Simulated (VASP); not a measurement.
# CsCaF3 (Pm-3m): formation energy of a point defect, part 2 of 7

How easily does a point defect form in CsCaF3 (Pm-3m)? The host is relaxed first, then a supercell is run with and without the defect. The start is a computed cell from the Materials Project.

VASP 6.6.1, plane waves and PAW; the level of theory is named at each step.

So far. Step 2 (Relaxing the host crystal): The run ended after 3 ionic steps, 0.007 eV below its first step, once forces and stress met EDIFFG = -0.02. The relaxed cell has a = 4.486 Å (conventional setting).

### Step 3. Screening in the host

Level of this step: PBEsol; plane waves and PAW (Cs_sv, Ca_pv, F) (VASP).

Charged cells interact with their images through the host's screening, so the correction needs its dielectric constant.

INCAR reads:

```
SYSTEM = CsCaF3
PREC = Accurate
ENCUT = 400
EDIFF = 1E-08
NELM = 120
ISMEAR = 0
SIGMA = 0.05
LREAL = .FALSE.
ALGO = Normal
GGA = PS
NBANDS = 25
LWAVE = .FALSE.
LCHARG = .FALSE.
KPAR = 4
LEPSILON = .TRUE.
IBRION = 8
NSW = 1
```

POSCAR reads:

```
CsCaF3
1.0
    4.4861513962      0.0000000000      0.0000000000
    0.0000000000      4.4861513962      0.0000000000
    0.0000000000      0.0000000000      4.4861513962
Cs Ca F
1 1 3
Direct
    0.0000000000      0.0000000000      0.0000000000
    0.5000000000      0.5000000000      0.5000000000
    0.0000000000      0.5000000000      0.5000000000
    0.5000000000      0.0000000000      0.5000000000
    0.5000000000      0.5000000000      0.0000000000
```

KPOINTS reads:

```
Automatic mesh
0
Gamma
5 5 5
0 0 0
```

PAW data sets: Cs_sv, Ca_pv and F (PBE family, release 64).

The run is started by

```
> mpirun -np 4 vasp_std
```

Log:

```text
[banner, memory and clock lines left out]
running    4 mpi-ranks, on    1 nodes
 distrk:  each k-point on    1 cores,    4 groups
 distr:  one band on    1 cores,    1 groups

 POSCAR found type information on POSCAR CsCaF
 POSCAR found :  3 types and       5 ions
 [... a notice as in an earlier step ...]

 LDA part: xc-table for (Slater+PW92), standard interpolation
 POSCAR, INCAR and KPOINTS ok, starting setup
 FFT: planning ... GRIDC
 FFT: planning ... GRID_SOFT
 FFT: planning ... GRID
 WAVECAR not read
 entering main loop
       N       E                     dE             d eps       ncg     rms          rms(c)
DAV:   1     0.473337464406E+03    0.47334E+03   -0.14621E+04   526   0.170E+03
DAV:   2     0.436170213751E+02   -0.42972E+03   -0.41775E+03   700   0.451E+02
DAV:   3    -0.257041528837E+02   -0.69321E+02   -0.68787E+02   581   0.171E+02
DAV:   4    -0.287478517621E+02   -0.30437E+01   -0.30365E+01   740   0.395E+01
DAV:   5    -0.288184416153E+02   -0.70590E-01   -0.70553E-01   736   0.512E+00    0.825E+00
DAV:   6    -0.265482813790E+02    0.22702E+01   -0.96190E+00   783   0.294E+01    0.331E+00
DAV:   7    -0.264979345629E+02    0.50347E-01   -0.93504E-01   671   0.700E+00    0.218E+00
DAV:   8    -0.264434675943E+02    0.54467E-01   -0.23844E-01   807   0.694E+00    0.550E-01
DAV:   9    -0.264388297117E+02    0.46379E-02   -0.70799E-02   803   0.218E+00    0.202E-01
DAV:  10    -0.264391851359E+02   -0.35542E-03   -0.55908E-03   632   0.741E-01    0.424E-02
DAV:  11    -0.264391963640E+02   -0.11228E-04   -0.49084E-04   703   0.180E-01    0.278E-02
DAV:  12    -0.264391841253E+02    0.12239E-04   -0.16962E-04   629   0.865E-02    0.793E-03
DAV:  13    -0.264391839821E+02    0.14327E-06   -0.14378E-05   537   0.271E-02    0.473E-03
DAV:  14    -0.264391838119E+02    0.17018E-06   -0.13978E-06   709   0.859E-03    0.208E-03
DAV:  15    -0.264391837955E+02    0.16406E-07   -0.45298E-07   691   0.537E-03    0.195E-04
DAV:  16    -0.264391838233E+02   -0.27833E-07   -0.21781E-08   449   0.103E-03    0.133E-04
DAV:  17    -0.264391838335E+02   -0.10186E-07   -0.23228E-09   313   0.452E-04    0.794E-05
DAV:  18    -0.264391838311E+02    0.23933E-08   -0.66011E-10   265   0.262E-04
   1 F= -.26439184E+02 E0= -.26439184E+02  d E =-.760028E-15
 Linear response reoptimize wavefunctions to high precision
DAV:   1    -0.264391838304E+02    0.66075E-09   -0.34836E-10   265   0.187E-04
DAV:   2    -0.264391838302E+02    0.26557E-09   -0.13551E-10   265   0.131E-04
DAV:   3    -0.264391838303E+02   -0.99590E-10   -0.59010E-11   262   0.784E-05
 Linear response G [H, r] |phi>, progress :
  Direction:   1
       N       E                     dE             d eps       ncg     rms
RMM:   1    -0.131678581358E+03   -0.13168E+03   -0.21962E+03   813   0.662E+02
RMM:   2    -0.141676722432E+03   -0.99981E+01   -0.74614E+01  1017   0.506E+01
RMM:   3    -0.141625313526E+03    0.51409E-01   -0.49397E+00  1000   0.143E+01
RMM:   4    -0.141719692427E+03   -0.94379E-01   -0.71635E-01  1062   0.467E+00
RMM:   5    -0.141737662605E+03   -0.17970E-01   -0.10901E-01  1085   0.165E+00
RMM:   6    -0.141742293285E+03   -0.46307E-02   -0.27303E-02  1112   0.651E-01
RMM:   7    -0.141743675767E+03   -0.13825E-02   -0.49942E-03  1111   0.259E-01
RMM:   8    -0.141743989933E+03   -0.31417E-03   -0.57445E-04  1123   0.113E-01
RMM:   9    -0.141744080572E+03   -0.90639E-04   -0.39055E-04  1090   0.568E-02
RMM:  10    -0.141744093590E+03   -0.13018E-04   -0.22485E-04  1065   0.344E-02
RMM:  11    -0.141744096335E+03   -0.27451E-05   -0.18276E-04  1000   0.258E-02
RMM:  12    -0.141744104649E+03   -0.83142E-05   -0.25843E-04   963   0.225E-02
RMM:  13    -0.141744110880E+03   -0.62307E-05   -0.31908E-04   932   0.217E-02
RMM:  14    -0.141744111398E+03   -0.51763E-06   -0.32350E-04   849   0.214E-02
RMM:  15    -0.141744092316E+03    0.19082E-04   -0.13245E-04   769   0.213E-02
 Linear response G [H, r] |phi>, progress :
  Direction:   2
       N       E                     dE             d eps       ncg     rms
RMM:   1    -0.140032001530E+03   -0.14003E+03   -0.23983E+03   803   0.668E+02
RMM:   2    -0.148207678437E+03   -0.81757E+01   -0.72909E+01  1002   0.537E+01
RMM:   3    -0.148786782011E+03   -0.57910E+00   -0.50316E+00  1015   0.148E+01
RMM:   4    -0.148920045217E+03   -0.13326E+00   -0.73076E-01  1059   0.496E+00
RMM:   5    -0.148948289983E+03   -0.28245E-01   -0.17217E-01  1086   0.197E+00
RMM:   6    -0.148956290916E+03   -0.80009E-02   -0.46515E-02  1112   0.798E-01
RMM:   7    -0.148958562615E+03   -0.22717E-02   -0.11459E-02  1111   0.349E-01
RMM:   8    -0.148959038923E+03   -0.47631E-03   -0.94158E-04  1124   0.148E-01
RMM:   9    -0.148959165780E+03   -0.12686E-03   -0.24031E-05  1113   0.680E-02
RMM:  10    -0.148959186442E+03   -0.20662E-04    0.13446E-04  1103   0.372E-02
RMM:  11    -0.148959195274E+03   -0.88320E-05    0.13869E-04  1041   0.259E-02
RMM:  12    -0.148959193776E+03    0.14979E-05    0.16810E-04   997   0.218E-02
RMM:  13    -0.148959226310E+03   -0.32534E-04   -0.15444E-04   943   0.205E-02
RMM:  14    -0.148959222614E+03    0.36966E-05   -0.11681E-04   850   0.203E-02
RMM:  15    -0.148959198563E+03    0.24051E-04    0.12386E-04   771   0.201E-02
 Linear response G [H, r] |phi>, progress :
  Direction:   3
       N       E                     dE             d eps       ncg     rms
RMM:   1    -0.151986455045E+03   -0.15199E+03   -0.26737E+03   771   0.667E+02
RMM:   2    -0.150211963214E+03    0.17745E+01   -0.57424E+01   973   0.546E+01
RMM:   3    -0.152946188477E+03   -0.27342E+01   -0.48841E+00  1007   0.143E+01
RMM:   4    -0.153149443967E+03   -0.20326E+00   -0.78655E-01  1060   0.433E+00
RMM:   5    -0.153170211291E+03   -0.20767E-01   -0.12772E-01  1081   0.164E+00
RMM:   6    -0.153177421215E+03   -0.72099E-02   -0.46338E-02  1101   0.627E-01
RMM:   7    -0.153179015165E+03   -0.15940E-02   -0.10109E-02  1093   0.273E-01
RMM:   8    -0.153179453095E+03   -0.43793E-03   -0.21951E-03  1111   0.122E-01
RMM:   9    -0.153179533199E+03   -0.80104E-04   -0.69023E-04  1102   0.529E-02
RMM:  10    -0.153179541862E+03   -0.86631E-05   -0.54526E-04  1102   0.328E-02
RMM:  11    -0.153179545174E+03   -0.33117E-05   -0.52271E-04  1029   0.236E-02
RMM:  12    -0.153179542921E+03    0.22528E-05   -0.49241E-04   981   0.214E-02
RMM:  13    -0.153179551259E+03   -0.83379E-05   -0.57490E-04   927   0.209E-02
RMM:  14    -0.153179550022E+03    0.12367E-05   -0.56254E-04   835   0.208E-02
RMM:  15    -0.153179551460E+03   -0.14380E-05   -0.57684E-04   748   0.207E-02
 Linear response to external field (no local field effect), progress :
  Direction:   1
[...]
RMM:  13    -0.380985640514E+00   -0.34530E-06   -0.86367E-07  1927   0.124E-03    0.786E-05
RMM:  14    -0.380985660623E+00   -0.20109E-07   -0.76681E-07  1635   0.107E-03    0.261E-05
RMM:  15    -0.380985616138E+00    0.44485E-07   -0.82523E-07  1233   0.100E-03    0.222E-05
RMM:  16    -0.380985721365E+00   -0.10523E-06   -0.75286E-07  1118   0.986E-04    0.220E-06
 change of polarisation eV/A/(eV/A) component  3 :    -0.039    -0.055     0.699
 dielectric tensor                  component  3 :    -0.079    -0.110     2.402
 Linear response DOF=           4
 Linear response progress:
  Degree of freedom:   1/  4
       N       E                     dE             d eps       ncg     rms          rms(c)
RMM:   1    -0.186654195670E+00   -0.18665E+00    0.87447E-02  1914   0.126E+00
RMM:   2    -0.187847479554E+00   -0.11933E-02   -0.34127E-03  1785   0.349E-01    0.190E-02
RMM:   3    -0.188101641734E+00   -0.25416E-03   -0.32864E-04  1857   0.111E-01    0.632E-03
RMM:   4    -0.188136300995E+00   -0.34659E-04   -0.75123E-05  1935   0.459E-02    0.319E-03
RMM:   5    -0.188140335362E+00   -0.40344E-05   -0.93716E-06  1908   0.188E-02    0.185E-03
RMM:   6    -0.188130835726E+00    0.94996E-05   -0.19032E-06  1945   0.696E-03    0.964E-04
RMM:   7    -0.188117466649E+00    0.13369E-04   -0.40302E-07  1946   0.326E-03    0.338E-04
RMM:   8    -0.188111459375E+00    0.60073E-05   -0.13389E-07  1942   0.136E-03    0.536E-05
RMM:   9    -0.188111743144E+00   -0.28377E-06   -0.67322E-08  1993   0.757E-04    0.467E-05
RMM:  10    -0.188111083321E+00    0.65982E-06   -0.54069E-08  1954   0.461E-04    0.830E-06
RMM:  11    -0.188111118406E+00   -0.35085E-07   -0.52654E-08  2005   0.369E-04    0.536E-06
RMM:  12    -0.188111171335E+00   -0.52929E-07   -0.51615E-08  2001   0.331E-04    0.175E-06
RMM:  13    -0.188111183954E+00   -0.12619E-07   -0.49798E-08  1882   0.314E-04    0.109E-06
RMM:  14    -0.188111195348E+00   -0.11394E-07   -0.49791E-08  1644   0.311E-04    0.415E-07
RMM:  15    -0.188111200282E+00   -0.49348E-08   -0.49737E-08  1375   0.309E-04    0.217E-07
 first order change of Fermi-energy  -0.29698E-01
 force on displaced ion       1 direction 1 :  -1.647   0.000   0.000
 Born effective charge ion    1 direction 1 :   1.338   0.000   0.000
 Linear response progress:
  Degree of freedom:   2/  4
       N       E                     dE             d eps       ncg     rms          rms(c)
RMM:   1    -0.829940249988E-01   -0.82994E-01   -0.17525E+00   928   0.450E+01
RMM:   2    -0.891030433753E-01   -0.61090E-02   -0.31407E-02  1366   0.120E+00    0.136E-01
RMM:   3    -0.898204499340E-01   -0.71741E-03   -0.74052E-03  1602   0.586E-01    0.320E-02
RMM:   4    -0.901129741049E-01   -0.29252E-03   -0.18166E-03  1853   0.199E-01    0.477E-02
RMM:   5    -0.900278437534E-01    0.85130E-04   -0.10378E-04  1836   0.721E-02    0.176E-02
RMM:   6    -0.899436093156E-01    0.84234E-04   -0.36936E-05  1893   0.364E-02    0.107E-02
RMM:   7    -0.899687140179E-01   -0.25105E-04   -0.58197E-06  1899   0.156E-02    0.266E-03
RMM:   8    -0.899718342675E-01   -0.31202E-05   -0.24629E-06  2060   0.645E-03    0.101E-03
RMM:   9    -0.899694887106E-01    0.23456E-05   -0.97886E-07  2021   0.313E-03    0.208E-04
RMM:  10    -0.899685242561E-01    0.96445E-06   -0.54498E-07  2081   0.166E-03    0.269E-04
RMM:  11    -0.899678338671E-01    0.69039E-06   -0.31948E-07  2055   0.109E-03    0.161E-04
RMM:  12    -0.899679199514E-01   -0.86084E-07   -0.15205E-07  2089   0.770E-04    0.114E-04
RMM:  13    -0.899678459456E-01    0.74006E-07   -0.21758E-07  2077   0.603E-04    0.633E-05
RMM:  14    -0.899677771127E-01    0.68833E-07   -0.70214E-08  2089   0.503E-04    0.465E-05
RMM:  15    -0.899677380827E-01    0.39030E-07   -0.57321E-08  2027   0.429E-04    0.251E-05
RMM:  16    -0.899677645585E-01   -0.26476E-07   -0.41548E-08  2065   0.390E-04    0.153E-05
RMM:  17    -0.899677610698E-01    0.34887E-08   -0.42436E-08  1796   0.366E-04    0.145E-05
 first order change of Fermi-energy   0.28517E-01
 force on displaced ion       2 direction 1 :  -7.223   0.000   0.000
 Born effective charge ion    2 direction 1 :   2.439   0.000   0.000
 Linear response progress:
  Degree of freedom:   3/  4
       N       E                     dE             d eps       ncg     rms          rms(c)
RMM:   1    -0.536935027561E+00   -0.53694E+00    0.67511E-01  1859   0.379E+00
RMM:   2    -0.535016496803E+00    0.19185E-02   -0.10058E-02  1683   0.759E-01    0.106E-01
RMM:   3    -0.536593698660E+00   -0.15772E-02   -0.13966E-03  1692   0.218E-01    0.642E-02
RMM:   4    -0.538465926272E+00   -0.18722E-02   -0.49704E-04  1671   0.123E-01    0.182E-02
RMM:   5    -0.538708250010E+00   -0.24232E-03   -0.67521E-05  1920   0.455E-02    0.526E-03
RMM:   6    -0.538632454651E+00    0.75795E-04   -0.10274E-05  1916   0.137E-02    0.270E-03
RMM:   7    -0.538622755544E+00    0.96991E-05   -0.33254E-06  1951   0.616E-03    0.989E-04
RMM:   8    -0.538621531211E+00    0.12243E-05   -0.29939E-07  1961   0.225E-03    0.573E-04
RMM:   9    -0.538620632947E+00    0.89826E-06   -0.12698E-07  1947   0.112E-03    0.113E-04
RMM:  10    -0.538620885186E+00   -0.25224E-06   -0.11031E-07  2052   0.566E-04    0.798E-05
RMM:  11    -0.538621198891E+00   -0.31370E-06   -0.10507E-07  1949   0.421E-04    0.227E-05
RMM:  12    -0.538620983875E+00    0.21502E-06   -0.10580E-07  1948   0.364E-04    0.175E-05
RMM:  13    -0.538621000579E+00   -0.16704E-07   -0.10510E-07  2005   0.341E-04    0.610E-06
RMM:  14    -0.538621033902E+00   -0.33323E-07   -0.10603E-07  2016   0.333E-04    0.154E-06
RMM:  15    -0.538621035375E+00   -0.14736E-08   -0.10570E-07  1776   0.330E-04    0.972E-07
RMM:  16    -0.538621036759E+00   -0.13841E-08   -0.10611E-07  1494   0.330E-04    0.295E-07
RMM:  17    -0.538621036431E+00    0.32785E-09   -0.10610E-07  1300   0.330E-04    0.300E-07
RMM:  18    -0.538621036997E+00   -0.56564E-09   -0.10610E-07  1277   0.330E-04    0.179E-07
RMM:  19    -0.538621037574E+00   -0.57690E-09   -0.10606E-07  1303   0.330E-04    0.392E-08
 first order change of Fermi-energy  -0.19930E-01
 force on displaced ion       3 direction 1 :  -6.810   0.000  -0.000
 Born effective charge ion    3 direction 1 :  -1.596   0.000   0.000
 Linear response progress:
  Degree of freedom:   4/  4
       N       E                     dE             d eps       ncg     rms          rms(c)
RMM:   1    -0.535587239188E+00   -0.53559E+00    0.58769E-01  2848   0.360E+00
RMM:   2    -0.533119544343E+00    0.24677E-02   -0.13915E-02  2592   0.701E-01    0.823E-02
RMM:   3    -0.534503527227E+00   -0.13840E-02   -0.10339E-03  2690   0.153E-01    0.500E-02
RMM:   4    -0.536300785024E+00   -0.17973E-02   -0.38388E-04  2584   0.106E-01    0.977E-03
RMM:   5    -0.536243255324E+00    0.57530E-04   -0.34980E-05  2855   0.326E-02    0.410E-03
RMM:   6    -0.536193219373E+00    0.50036E-04   -0.41679E-06  2823   0.118E-02    0.823E-04
RMM:   7    -0.536219420312E+00   -0.26201E-04   -0.97318E-07  2885   0.523E-03    0.496E-04
RMM:   8    -0.536204957544E+00    0.14463E-04   -0.32964E-07  2923   0.233E-03    0.223E-04
RMM:   9    -0.536209993536E+00   -0.50360E-05   -0.20350E-07  2915   0.125E-03    0.487E-05
RMM:  10    -0.536210372833E+00   -0.37930E-06   -0.16950E-07  3012   0.762E-04    0.239E-05
RMM:  11    -0.536210256697E+00    0.11614E-06   -0.15793E-07  3012   0.564E-04    0.665E-06
RMM:  12    -0.536210114845E+00    0.14185E-06   -0.15854E-07  3002   0.497E-04    0.300E-06
RMM:  13    -0.536210138410E+00   -0.23565E-07   -0.15846E-07  3001   0.471E-04    0.166E-06
RMM:  14    -0.536210142832E+00   -0.44223E-08   -0.15852E-07  2956   0.461E-04    0.420E-07
RMM:  15    -0.536210135746E+00    0.70861E-08   -0.15846E-07  2569   0.457E-04    0.279E-07
RMM:  16    -0.536210138159E+00   -0.24130E-08   -0.15858E-07  2195   0.456E-04    0.570E-08
 first order change of Fermi-energy  -0.60387E-04
 force on displaced ion       3 direction 2 :   0.000  -1.171   0.000
 Born effective charge ion    3 direction 2 :   0.000  -1.073   0.000
 Born effective charges drift removed
 Linear response finished
```

Wall time 3.3 min (4 MPI ranks of AMD EPYC 7R43, shared host); peak memory 1 GiB; 13 min of CPU time.

(Part 2 of 7 ends here.)

[Lines on the potential files, build, host, timing and source positions are cut from VASP's logs without a mark.]

[Logs are printed without paths, hosts, clocks, repeated set-up lines and the standing remarks that a program may print on its own settings, such as how far it seeks lower states.]

[Hosts, paths, dates, database ids (printed as entryN), source tags and the programs' standing remarks are cut or masked in the printed files.]

[In band tables of VASP the shares of atoms and orbitals are scaled to a sum of 1 inside the atoms' spheres.]

[Runs that stopped without an error message from VASP are left out.]
